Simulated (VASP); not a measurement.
# MoPt2 (Immm) in VASP: single point with r2SCAN

Aim: the single point of MoPt2 with r2SCAN.

All numbers are computed with VASP 6.6.1; they aren't measurements. Logs are shortened: lines on timing, memory, paths and dates and some standing lists are left out, and cuts for length are marked.

## Step 1: The cell of the first run

The structure is orthorhombic, space group Immm (No. 71). Conventional cell: a = 2.760 Å, b = 3.955 Å, c = 8.305 Å, α = 90.00°, β = 90.00°, γ = 90.00°. Mo (site symmetry mmm) has 2 Mo at 2.76 Å and 10 Pt at 2.77 to 2.80 Å within 3.6 Å. Within 3.6 Å of Pt (site symmetry mm2) lie 7 Pt at 2.71 to 2.81 Å and 5 Mo at 2.77 to 2.80 Å.

## Step 2: Single point, r2SCAN

POSCAR reads:

```
MoPt2
1.0
   -1.3799538040      1.9776114452      4.1523483607
    1.3799538040     -1.9776114452      4.1523483607
    1.3799538040      1.9776114452     -4.1523483607
Mo Pt
1 2
Direct
    0.0000000000      0.0000000000      0.0000000000
    0.6633982925      0.6633982925      0.0000000000
    0.3366017075      0.3366017075      0.0000000000
```

INCAR.step1 reads:

```
  PREC = Accurate
  ENCUT = 520
  ISMEAR = -1
  SIGMA = 0.05
  LREAL = False
  LASPH = True
  NELM = 100
  NBANDS = 24
  GGA = PE
  ALGO = Normal
  EDIFF = 1E-4
  LWAVE = True
  LCHARG = False
```

INCAR.step2 reads:

```
  PREC = Accurate
  ENCUT = 520
  EDIFF = 1E-7
  ISMEAR = -1
  SIGMA = 0.05
  LREAL = False
  LASPH = True
  NELM = 100
  ALGO = Normal
  ISIF = 2
  LWAVE = False
  LCHARG = False
  METAGGA = R2SCAN
  LMIXTAU = True
  NBANDS = 24
  ISTART = 1
```

KPOINTS reads:

```
regular mesh
0
Gamma
  14 14 14
```

Potentials or basis: VASP PAW PBE potentials, release 64 (Mo_sv, Pt).

The run is started by

```bash
$ cat potpaw_PBE.64/Mo_sv/POTCAR potpaw_PBE.64/Pt/POTCAR > POTCAR
$ cp INCAR.step1 INCAR
$ mpirun -np 1 vasp_std > vasp.out
$ cp INCAR.step2 INCAR
$ mpirun -np 1 vasp_std > vasp.out
```

OUTCAR:

```text
PREC = Accurate
   ENCUT = 520
   EDIFF = 1E-7
   ISMEAR = -1
   LREAL = False
   LASPH = True
   NELM = 100
   ISIF = 2
   METAGGA = R2SCAN
   ISTART = 1

 ion  position               nearest neighbor table
   1  0.000  0.000  0.000-   2 2.77   2 2.77   2 2.77   3 2.77   2 2.77   3 2.77   3 2.77   3 2.77
                             2 2.80   3 2.80
   2  0.663  0.663  0.000-   3 2.71   1 2.77   1 2.77   1 2.77   1 2.77   1 2.80   3 2.81   3 2.81
                             3 2.81   3 2.81
   3  0.337  0.337  0.000-   2 2.71   1 2.77   1 2.77   1 2.77   1 2.77   1 2.80   2 2.81   2 2.81
                             2 2.81   2 2.81

  LATTYP: Found a body centered orthorhombic cell.
 ALAT       =     2.7599076080
 B/A-ratio  =     1.4330997454
 C/A-ratio  =     3.0090488165

  Lattice vectors:

 A1 = (  -1.3799538040,   1.9776114452,   4.1523483607)
 A2 = (   1.3799538040,  -1.9776114452,   4.1523483607)
 A3 = (   1.3799538040,   1.9776114452,  -4.1523483607)

Analysis of symmetry for initial positions (statically):
=====================================================================
 Subroutine PRICEL returns:
 Original cell was already a primitive cell.

 Routine SETGRP: Setting up the symmetry group for a
 body centered orthorhombic supercell.

 Subroutine GETGRP returns: Found  8 space group operations
 (whereof  8 operations were pure point group operations)
 out of a pool of  8 trial point group operations.

The static configuration has the point symmetry D_2h.

Analysis of symmetry for dynamics (positions and initial velocities):
=====================================================================
 Subroutine PRICEL returns:
 Original cell was already a primitive cell.

 Routine SETGRP: Setting up the symmetry group for a
 body centered orthorhombic supercell.

 Subroutine GETGRP returns: Found  8 space group operations
 (whereof  8 operations were pure point group operations)
 out of a pool of  8 trial point group operations.

The dynamic configuration has the point symmetry D_2h.

 Subroutine INISYM returns: Found  8 space group operations
 (whereof  8 operations are pure point group operations),
 and found     1 'primitive' translations

----------------------------------------------------------------------------------------

                                     Primitive cell

  volume of cell :      45.3272

  direct lattice vectors                    reciprocal lattice vectors
    -1.379953804  1.977611445  4.152348361     0.000000000  0.252830252  0.120413789
     1.379953804 -1.977611445  4.152348361     0.362330970  0.000000000  0.120413789
     1.379953804  1.977611445 -4.152348361     0.362330970  0.252830252  0.000000000

  length of vectors
     4.801793044  4.801793044  4.801793044     0.280040384  0.381815678  0.441822213

  position of ions in fractional coordinates (direct lattice)
     0.000000000  0.000000000  0.000000000
     0.663398292  0.663398292  0.000000000
     0.336601708  0.336601708  0.000000000

  ion indices of the primitive-cell ions
   primitive index   ion index
                 1           1
                 2           2
                 3           3

----------------------------------------------------------------------------------------

 KPOINTS: regular mesh

Automatic generation of k-mesh.
 Grid dimensions read from file:
 generate k-points for:   14   14   14

 Generating k-lattice:

  Cartesian coordinates                     Fractional coordinates (reciprocal lattice)
     0.000000000  0.018059304  0.008600985     0.071428571 -0.000000000  0.000000000
     0.025880784  0.000000000  0.008600985     0.000000000  0.071428571 -0.000000000
     0.025880784  0.018059304  0.000000000     0.000000000 -0.000000000  0.071428571

  Length of vectors
     0.020002885  0.027272548  0.031558730

  Shift w.r.t. Gamma in fractional coordinates (k-lattice)
     0.000000000  0.000000000  0.000000000

 Subroutine IBZKPT returns following result:
 ===========================================

 Found    428 irreducible k-points:

 Following reciprocal coordinates:
            Coordinates               Weight
  0.000000  0.000000  0.000000      1.000000
  0.071429 -0.000000  0.000000      4.000000
  0.142857 -0.000000  0.000000      4.000000
  0.214286  0.000000  0.000000      4.000000
  0.285714 -0.000000  0.000000      4.000000
  0.357143 -0.000000  0.000000      4.000000
[... 16 lines left out ...]
  0.000000  0.142857  0.000000      4.000000
  0.071429  0.142857  0.000000      8.000000
 [... further k-points ...]
   k-points           NKPTS =    428   k-points in BZ     NKDIM =    428   number of bands    NBANDS=     24
   number of dos      NEDOS =    301   number of ions     NIONS =      3
   total plane-waves  NPLWV =  46656
   dimension x,y,z NGX =    36 NGY =   36 NGZ =   36
   dimension x,y,z NGXF=    72 NGYF=   72 NGZF=   72
   ions per type =               1   2
   NGX,Y,Z   is equivalent  to a cutoff of  12.46, 12.46, 12.46 a.u.
   NGXF,Y,Z  is equivalent  to a cutoff of  24.93, 24.93, 24.93 a.u.
 SYSTEM =  unknown system
   PREC   = accura    normal or accurate (medium, high low for compatibility)
   ISTART =      1    job   : 0-new  1-cont  2-samecut
   ICHARG =      0    charge: 1-file 2-atom 10-const
   ISPIN  =      1    spin polarized calculation?
   LNONCOLLINEAR =      F non collinear calculations
   LSORBIT =      F    spin-orbit coupling
   LASPH  =      T    aspherical Exc in radial PAW
   ENCUT  =  520.0 eV  38.22 Ry    6.18 a.u.   8.93  8.93  8.93*2*pi/ulx,y,z
   NELM   =    100;   NELMIN=  2; NELMDL=  0     # of ELM steps
   EDIFF  = 0.1E-06   stopping-criterion for ELM
   LREAL  =      F    real-space projection
   EDIFFG = 0.1E-05   stopping-criterion for IOM
   NSW    =      0    number of steps for IOM
   IBRION =     -1    ionic relax: 0-MD 1-quasi-New 2-CG
   NFREE  =      0    steps in history (QN), initial steepest desc. (CG)
   ISIF   =      2    stress and relaxation
   ISYM   =      2    0-nonsym 1-usesym 2-fastsym
   POTIM  = 0.5000    time-step for ionic-motion
   TEBEG  =    0.0;   TEEND  =   0.0 temperature during run
   PSTRESS=    0.0 pullay stress
   NELECT =      34.0000    total number of electrons
   NUPDOWN=      -1.0000    fix difference up-down
   EMIN   =  10.00;   EMAX   =-10.00  energy-range for DOS
   EFERMI =   0.00;   METHOD = LEGACY
   ISMEAR =    -1;   SIGMA  =   0.05  broadening in eV -4-tet -1-fermi 0-gaus
   EFERMI_NEDOS =   21; number of points for ismear=-14 and -15
   IALGO  =     38    algorithm
   IMIX   =      4    mixing-type and parameters
     AMIX     =   0.40;   BMIX     =  1.00
     AMIX_MAG =   1.60;   BMIX_MAG =  1.00
  volume/ion in A,a.u.               =      15.11       101.96
  Fermi-wavevector in a.u.,A,eV,Ry     =   1.487469  2.810910 30.103777  2.212565
  Thomas-Fermi vector in A             =   2.600626
   LORBIT       =      0    0 simple, 1 ext, 2 COOP (PROOUT), +10 PAW based schemes
   METAGGA = R2SCAN    functional components
   LHFCALC =     F    Hartree Fock is set to
   AEXX    =    0.0000 exact exchange contribution
   IVDW    =     0    specifies the selected vdW correction
   LEPSILON=     F    determine dielectric tensor
   LRPA    =     F    only Hartree local field effects (RPA)
 non-spin polarized calculation
  energy-cutoff  :      520.00
  volume of cell :       45.33
 maximum number of plane-waves:      1242
   NGX = 17   NGY = 17   NGZ = 17

 number of electron      34.0000000 magnetization

 Free energy of the ion-electron system (eV)
  ---------------------------------------------------
  ext. energy  EPLUGINS =         0.00000000
  ---------------------------------------------------
  free energy    TOTEN  =      -130.25015184 eV

  energy without entropy =     -130.23325848  energy(sigma->0) =     -130.24170516

 E-fermi :  12.0380     XC(G=0): -14.7332

 val. band max:       12.0370569476   @ k =  -0.2143   0.2857   0.1429
 cond. band min:      12.0382213652   @ k =  -0.2857   0.2857   0.1429
 fundamental gap:      0.0011644175
 Fermi energy:        12.0380409575

 k-point     1 :       0.0000    0.0000    0.0000
  band No.  band energies     occupation
      1     -51.4750      2.00000
      2     -24.8817      2.00000
      3     -24.8215      2.00000
      4     -24.2546      2.00000
      5       1.8758      2.00000
      6       5.5771      2.00000
[... 16 lines left out ...]
     23      21.7339      0.00000
     24      22.0265      0.00000

 k-point     2 :       0.0714   -0.0000    0.0000
  band No.  band energies     occupation
      1     -51.4749      2.00000
      2     -24.8815      2.00000
      3     -24.8228      2.00000
      4     -24.2546      2.00000
      5       1.9621      2.00000
      6       5.5456      2.00000
[... 16 lines left out ...]
     23      20.3695      0.00000
     24      21.4062      0.00000

 k-point     3 :       0.1429   -0.0000    0.0000
  band No.  band energies     occupation
      1     -51.4746      2.00000
      2     -24.8810      2.00000
      3     -24.8264      2.00000
      4     -24.2546      2.00000
      5       2.2147      2.00000
      6       5.4589      2.00000
[... 16 lines left out ...]
     23      18.9436      0.00000
     24      20.9616      0.00000

 k-point     4 :       0.2143    0.0000    0.0000
  band No.  band energies     occupation
      1     -51.4742      2.00000
      2     -24.8803      2.00000
      3     -24.8315      2.00000
      4     -24.2547      2.00000
      5       2.6135      2.00000
      6       5.3053      2.00000
[... 16 lines left out ...]
     23      19.0095      0.00000
     24      21.1092      0.00000

 k-point     5 :       0.2857   -0.0000    0.0000
  band No.  band energies     occupation
      1     -51.4738      2.00000
      2     -24.8796      2.00000
      3     -24.8370      2.00000
      4     -24.2548      2.00000
      5       3.1201      2.00000
      6       5.0530      2.00000
[... 451 lines left out ...]
 k-point    22 :      -0.0714    0.0714   -0.0000
  band No.  band energies     occupation
      1     -51.4696      2.00000
      2     -24.8762      2.00000
      3     -24.8178      2.00000
      4     -24.3020      2.00000
      5       2.0933      2.00000
      6       5.7193      2.00000
[... 16 lines left out ...]
     23      20.5925      0.00000
     24      21.2690      0.00000

 k-point    23 :       0.0000    0.1429    0.0000
  band No.  band energies     occupation
      1     -51.4548      2.00000
      2     -24.8624      2.00000
      3     -24.8024      2.00000
      4     -24.4334      2.00000
      5       2.5173      2.00000
      6       5.9953      2.00000
[... 16 lines left out ...]
     23      20.9976      0.00000
     24      22.2047      0.00000

 k-point    24 :       0.0714    0.1429    0.0000
  band No.  band energies     occupation
      1     -51.4546      2.00000
      2     -24.8626      2.00000
      3     -24.8035      2.00000
      4     -24.4333      2.00000
      5       2.6555      2.00000
      6       5.9342      2.00000
[... 16 lines left out ...]
     23      20.0968      0.00000
     24      22.2356      0.00000

 [... further k-points ...]
[... 5 lines left out ...]
  --------------------------------------------------------------------------------------
  -------------------------------------------------------------------------------------
  Total        0.2535203      0.2458240      0.2571957     -0.0000000      0.0000000      0.0000000
  in kB        8.9611565      8.6891145      9.0910709     -0.0000000      0.0000000      0.0000000
  external PRESSURE =       8.9137806 kB  Pullay stress =       0.0000000 kB

 VOLUME and BASIS-vectors are now :
 -----------------------------------------------------------------------------
  energy-cutoff  :      520.00
  volume of cell :       45.33
      direct lattice vectors                 reciprocal lattice vectors
    -1.379953804  1.977611445  4.152348361     0.000000000  0.252830252  0.120413789
     1.379953804 -1.977611445  4.152348361     0.362330970  0.000000000  0.120413789
     1.379953804  1.977611445 -4.152348361     0.362330970  0.252830252  0.000000000

 POSITION                                       TOTAL-FORCE (eV/Angst)
 -----------------------------------------------------------------------------------
      0.00000      0.00000      0.00000        -0.000000     -0.000000     -0.000000
      0.00000      0.00000      5.50932        -0.000000      0.000000      0.005722
      0.00000      0.00000      2.79538         0.000000     -0.000000     -0.005722
 -----------------------------------------------------------------------------------
    total drift:                               -0.000000      0.000000     -0.000000

  FREE ENERGIE OF THE ION-ELECTRON SYSTEM (eV)
  ---------------------------------------------------
  free  energy   TOTEN  =      -130.2501518373 eV

  energy  without entropy=     -130.2332584781  energy(sigma->0) =     -130.24170516
```

Wall time 20 min (1 thread of Intel Xeon 6975P-C (Granite Rapids), shared host); peak memory 0.56 GiB.

Results:

- Free energy: -130.2502 eV
- Pressure: 0.9 GPa
- Largest force: 0.006 eV/Å
- Band gap on the k mesh: zero (bands 17 and 18 overlap by 2.23 eV)

Forces on the atoms (eV/Å):
```
Mo   0.000  0.000  0.000
Pt   0.000  0.000  0.006
Pt   0.000  0.000 -0.006
```

Caveat: the PAW data sets were made with another functional, which shifts forces and pressure a little; spin-orbit coupling is left out, which moves the levels of the heavy elements.
